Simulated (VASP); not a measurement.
# GaN (Pmm2) in VASP: single point with PBEsol

Aim: the single point of GaN with PBEsol.

All numbers are computed with VASP 6.6.1; they aren't measurements. Logs are shortened: lines on timing, memory, paths and dates and some standing lists are left out, and cuts for length are marked.

## 1. The cell of the first run

The structure is orthorhombic, space group Pmm2 (No. 25). The conventional cell has a = 2.372 Å, b = 4.673 Å, c = 2.503 Å, α = 90.00°, β = 90.00°, γ = 90.00°. Ga (site symmetry mm2) has 4 Ga at 2.37 to 2.50 Å and 2 N at 2.50 Å as nearest neighbours. Around N (site symmetry mm2) lie 4 N at 2.37 to 2.50 Å and 2 Ga at 2.50 Å.

Measurements of this composition are mostly on another form, of space group No. 186.

## 2. Single point, PBEsol (As replaced by N, lengths x 0.880, strained and moved within the space group)

Input file INCAR:

```
PREC     = Accurate       # precision mode
ENCUT    = 520            # plane-wave cutoff, eV
EDIFF    = 1E-6           # SCF threshold, eV
ISMEAR   = 0              # smearing method
SIGMA    = 0.1            # smearing width, eV
LREAL    = F              # projectors in reciprocal space
LASPH    = T              # aspherical terms in the spheres
NELM     = 80             # most SCF steps
ALGO     = Normal         # electronic algorithm
ISIF     = 2              # what is computed and relaxed
LWAVE    = F              # write WAVECAR
LCHARG   = F              # write CHGCAR
GGA      = PS             # functional
NBANDS   = 16             # bands
```

Input file KPOINTS:

```
regular mesh
0
Gamma
  18 10 16
```

Input file POSCAR:

```
GaN
1.0
    2.3721577800      0.0000000000      0.0000000000
    0.0000000000      4.6727995693      0.0000000000
    0.0000000000      0.0000000000      2.5025453498
Ga N
1 1
Direct
    0.0000000000      0.5000000000      0.6493870000
    0.0000000000      0.0000000000      0.0006130000
```

Potentials or basis: VASP PAW PBE potentials, release 64 (Ga_d, N).

Run with:

```console
$ cat potpaw_PBE.64/Ga_d/POTCAR potpaw_PBE.64/N/POTCAR > POTCAR
$ mpirun -np 1 vasp_std > vasp.out
```

OUTCAR:

```text
PREC = Accurate
   ENCUT = 520
   EDIFF = 1E-6
   ISMEAR = 0
   LREAL = F
   LASPH = T
   NELM = 80
   ISIF = 2
   GGA = PS

 ion  position               nearest neighbor table
   1  0.000  0.500  0.649-
   2  0.000  0.000  0.001-

  LATTYP: Found a simple orthorhombic cell.
 ALAT       =     2.3721577800
 B/A-ratio  =     1.0549658083
 C/A-ratio  =     1.9698519250

  Lattice vectors:

 A1 = (  -2.3721577800,   0.0000000000,   0.0000000000)
 A2 = (   0.0000000000,   0.0000000000,   2.5025453498)
 A3 = (   0.0000000000,   4.6727995693,   0.0000000000)

Analysis of symmetry for initial positions (statically):
=====================================================================
 Subroutine PRICEL returns:
 Original cell was already a primitive cell.

 Routine SETGRP: Setting up the symmetry group for a
 simple orthorhombic supercell.

 Subroutine GETGRP returns: Found  4 space group operations
 (whereof  4 operations were pure point group operations)
 out of a pool of  8 trial point group operations.

The static configuration has the point symmetry C_2v.

Analysis of symmetry for dynamics (positions and initial velocities):
=====================================================================
 Subroutine PRICEL returns:
 Original cell was already a primitive cell.

 Routine SETGRP: Setting up the symmetry group for a
 simple orthorhombic supercell.

 Subroutine GETGRP returns: Found  4 space group operations
 (whereof  4 operations were pure point group operations)
 out of a pool of  8 trial point group operations.

The dynamic configuration has the point symmetry C_2v.

 Subroutine INISYM returns: Found  4 space group operations
 (whereof  4 operations are pure point group operations),
 and found     1 'primitive' translations

----------------------------------------------------------------------------------------

                                     Primitive cell

  volume of cell :      27.7398

  direct lattice vectors                    reciprocal lattice vectors
     2.372157780  0.000000000  0.000000000     0.421557119  0.000000000  0.000000000
     0.000000000  4.672799569  0.000000000     0.000000000  0.214004471  0.000000000
     0.000000000  0.000000000  2.502545350     0.000000000  0.000000000  0.399593158

  length of vectors
     2.372157780  4.672799569  2.502545350     0.421557119  0.214004471  0.399593158

  position of ions in fractional coordinates (direct lattice)
     0.000000000  0.500000000  0.649387000
     0.000000000  0.000000000  0.000613000

  ion indices of the primitive-cell ions
   primitive index   ion index
                 1           1
                 2           2

----------------------------------------------------------------------------------------

 KPOINTS: regular mesh

Automatic generation of k-mesh.
 Grid dimensions read from file:
 generate k-points for:   18   10   16

 Generating k-lattice:

  Cartesian coordinates                     Fractional coordinates (reciprocal lattice)
     0.023419840  0.000000000  0.000000000     0.055555556  0.000000000  0.000000000
     0.000000000  0.021400447  0.000000000     0.000000000  0.100000000  0.000000000
     0.000000000  0.000000000  0.024974572     0.000000000  0.000000000  0.062500000

  Length of vectors
     0.023419840  0.021400447  0.024974572

  Shift w.r.t. Gamma in fractional coordinates (k-lattice)
     0.000000000  0.000000000  0.000000000

 Subroutine IBZKPT returns following result:
 ===========================================

 Found    540 irreducible k-points:

 Following reciprocal coordinates:
            Coordinates               Weight
  0.000000  0.000000  0.000000      1.000000
  0.055556  0.000000  0.000000      2.000000
  0.111111  0.000000  0.000000      2.000000
  0.166667  0.000000  0.000000      2.000000
  0.222222  0.000000  0.000000      2.000000
  0.277778  0.000000  0.000000      2.000000
[... 16 lines left out ...]
  0.111111  0.200000  0.000000      4.000000
  0.166667  0.200000  0.000000      4.000000
 [... further k-points ...]
   k-points           NKPTS =    540   k-points in BZ     NKDIM =    540   number of bands    NBANDS=     16
   number of dos      NEDOS =    301   number of ions     NIONS =      2
   total plane-waves  NPLWV =  12960
   dimension x,y,z NGX =    18 NGY =   36 NGZ =   20
   dimension x,y,z NGXF=    36 NGYF=   72 NGZF=   40
   ions per type =               1   1
   NGX,Y,Z   is equivalent  to a cutoff of  12.61, 12.81, 13.29 a.u.
   NGXF,Y,Z  is equivalent  to a cutoff of  25.23, 25.62, 26.57 a.u.
 SYSTEM =  unknown system
   PREC   = accura    normal or accurate (medium, high low for compatibility)
   ISTART =      0    job   : 0-new  1-cont  2-samecut
   ICHARG =      2    charge: 1-file 2-atom 10-const
   ISPIN  =      1    spin polarized calculation?
   LNONCOLLINEAR =      F non collinear calculations
   LSORBIT =      F    spin-orbit coupling
   LASPH  =      T    aspherical Exc in radial PAW
   ENCUT  =  520.0 eV  38.22 Ry    6.18 a.u.   4.41  8.69  4.65*2*pi/ulx,y,z
   NELM   =     80;   NELMIN=  2; NELMDL= -5     # of ELM steps
   EDIFF  = 0.1E-05   stopping-criterion for ELM
   LREAL  =      F    real-space projection
   EDIFFG = 0.1E-04   stopping-criterion for IOM
   NSW    =      0    number of steps for IOM
   IBRION =     -1    ionic relax: 0-MD 1-quasi-New 2-CG
   NFREE  =      0    steps in history (QN), initial steepest desc. (CG)
   ISIF   =      2    stress and relaxation
   ISYM   =      2    0-nonsym 1-usesym 2-fastsym
   POTIM  = 0.5000    time-step for ionic-motion
   TEBEG  =    0.0;   TEEND  =   0.0 temperature during run
   PSTRESS=    0.0 pullay stress
   NELECT =      18.0000    total number of electrons
   NUPDOWN=      -1.0000    fix difference up-down
   EMIN   =  10.00;   EMAX   =-10.00  energy-range for DOS
   EFERMI =   0.00;   METHOD = LEGACY
   ISMEAR =     0;   SIGMA  =   0.10  broadening in eV -4-tet -1-fermi 0-gaus
   EFERMI_NEDOS =   21; number of points for ismear=-14 and -15
   IALGO  =     38    algorithm
   IMIX   =      4    mixing-type and parameters
     AMIX     =   0.40;   BMIX     =  1.00
     AMIX_MAG =   1.60;   BMIX_MAG =  1.00
  volume/ion in A,a.u.               =      13.87        93.60
  Fermi-wavevector in a.u.,A,eV,Ry     =   1.417310  2.678327 27.330933  2.008767
  Thomas-Fermi vector in A             =   2.538553
   LORBIT       =      0    0 simple, 1 ext, 2 COOP (PROOUT), +10 PAW based schemes
   GGA     = PS    functional components
   LHFCALC =     F    Hartree Fock is set to
   AEXX    =    0.0000 exact exchange contribution
   IVDW    =     0    specifies the selected vdW correction
   LEPSILON=     F    determine dielectric tensor
   LRPA    =     F    only Hartree local field effects (RPA)
 non-spin polarized calculation
 Gauss-broadening in eV      SIGMA  =   0.10
  energy-cutoff  :      520.00
  volume of cell :       27.74
 maximum number of plane-waves:       768
 NGX is ok and might be reduce to    18
   NGX =  9   NGY = 17   NGZ =  9

 number of electron      17.9999987 magnetization

 Free energy of the ion-electron system (eV)
  ---------------------------------------------------
  ext. energy  EPLUGINS =         0.00000000
  ---------------------------------------------------
  free energy    TOTEN  =        -8.08441180 eV

  energy without entropy =       -8.07713289  energy(sigma->0) =       -8.08077235

 E-fermi :   3.7970     XC(G=0): -11.2782

 val. band max:        3.7968591223   @ k =   0.1111   0.2000   0.4375
 cond. band min:       3.7978614991   @ k =   0.1667   0.5000   0.1875
 fundamental gap:      0.0010023769
 Fermi energy:         3.7970396613

 k-point     1 :       0.0000    0.0000    0.0000
  band No.  band energies     occupation
      1     -11.5725      2.00000
      2     -11.2293      2.00000
      3     -10.6949      2.00000
      4     -10.6385      2.00000
      5     -10.5405      2.00000
      6     -10.4843      2.00000
[... 8 lines left out ...]
     15      20.9437      0.00000
     16      22.5803      0.00000

 k-point     2 :       0.0556    0.0000    0.0000
  band No.  band energies     occupation
      1     -11.5484      2.00000
      2     -11.2189      2.00000
      3     -10.6383      2.00000
      4     -10.6371      2.00000
      5     -10.5569      2.00000
      6     -10.4960      2.00000
[... 8 lines left out ...]
     15      21.6932      0.00000
     16      23.3300      0.00000

 k-point     3 :       0.1111    0.0000    0.0000
  band No.  band energies     occupation
      1     -11.4839      2.00000
      2     -11.1858      2.00000
      3     -10.6330      2.00000
      4     -10.6034      2.00000
      5     -10.5300      2.00000
      6     -10.4684      2.00000
[... 8 lines left out ...]
     15      22.0396      0.00000
     16      23.6093      0.00000

 k-point     4 :       0.1667    0.0000    0.0000
  band No.  band energies     occupation
      1     -11.4016      2.00000
      2     -11.1226      2.00000
      3     -10.6735      2.00000
      4     -10.6266      2.00000
      5     -10.5807      2.00000
      6     -10.1913      2.00000
[... 8 lines left out ...]
     15      21.3787      0.00000
     16      22.3265      0.00000
[... 324 lines left out ...]
 k-point    22 :       0.0556    0.2000    0.0000
  band No.  band energies     occupation
      1     -11.5466      2.00000
      2     -11.1995      2.00000
      3     -10.6617      2.00000
      4     -10.5714      2.00000
      5     -10.5084      2.00000
      6     -10.4957      2.00000
[... 8 lines left out ...]
     15      21.6202      0.00000
     16      22.0146      0.00000

 k-point    23 :       0.1111    0.2000    0.0000
  band No.  band energies     occupation
      1     -11.4821      2.00000
      2     -11.1656      2.00000
      3     -10.6473      2.00000
      4     -10.6122      2.00000
      5     -10.5296      2.00000
      6     -10.3590      2.00000
[... 8 lines left out ...]
     15      21.7568      0.00000
     16      22.0908      0.00000

 k-point    24 :       0.1667    0.2000    0.0000
  band No.  band energies     occupation
      1     -11.4004      2.00000
      2     -11.0999      2.00000
      3     -10.6854      2.00000
      4     -10.6300      2.00000
      5     -10.5806      2.00000
      6     -10.0977      2.00000
[... 8 lines left out ...]
     15      20.9386      0.00000
     16      22.2367      0.00000

 [... further k-points ...]
[... 5 lines left out ...]
  --------------------------------------------------------------------------------------
  -------------------------------------------------------------------------------------
  Total       -0.0437006     -5.2065371     -0.8084787      0.0000000      0.0000000      0.0000000
  in kB       -2.5240339   -300.7162324    -46.6956571      0.0000000      0.0000000      0.0000000
  external PRESSURE =    -116.6453078 kB  Pullay stress =       0.0000000 kB

 VOLUME and BASIS-vectors are now :
 -----------------------------------------------------------------------------
  energy-cutoff  :      520.00
  volume of cell :       27.74
      direct lattice vectors                 reciprocal lattice vectors
     2.372157780  0.000000000  0.000000000     0.421557119  0.000000000  0.000000000
     0.000000000  4.672799569  0.000000000     0.000000000  0.214004471  0.000000000
     0.000000000  0.000000000  2.502545350     0.000000000  0.000000000  0.399593158

 POSITION                                       TOTAL-FORCE (eV/Angst)
 -----------------------------------------------------------------------------------
      0.00000      2.33640      1.62512         0.000000      0.000000      0.342967
      0.00000      0.00000      0.00153         0.000000      0.000000     -0.342967
 -----------------------------------------------------------------------------------
    total drift:                                0.000000      0.000000      0.000070

  FREE ENERGIE OF THE ION-ELECTRON SYSTEM (eV)
  ---------------------------------------------------
  free  energy   TOTEN  =        -8.0844117994 eV

  energy  without entropy=       -8.0771328933  energy(sigma->0) =       -8.08077235
```

Run time: 2.3 min. Hardware: 1 thread of AMD EPYC 7R13 (Zen 3), shared host; peak memory 0.3 GiB.

Results:

```yaml
Free_energy: -8.0844 eV
Pressure: -11.7 GPa
Largest_force: 0.343 eV/Å
Band_gap_on_the_k_mesh: none (metal or under the smearing width)
```

Forces on the atoms (eV/Å):
```
Ga   0.000  0.000  0.343
N    0.000  0.000 -0.343
```

Caveat: the PAW data sets were made with another functional, which shifts forces and pressure a little.
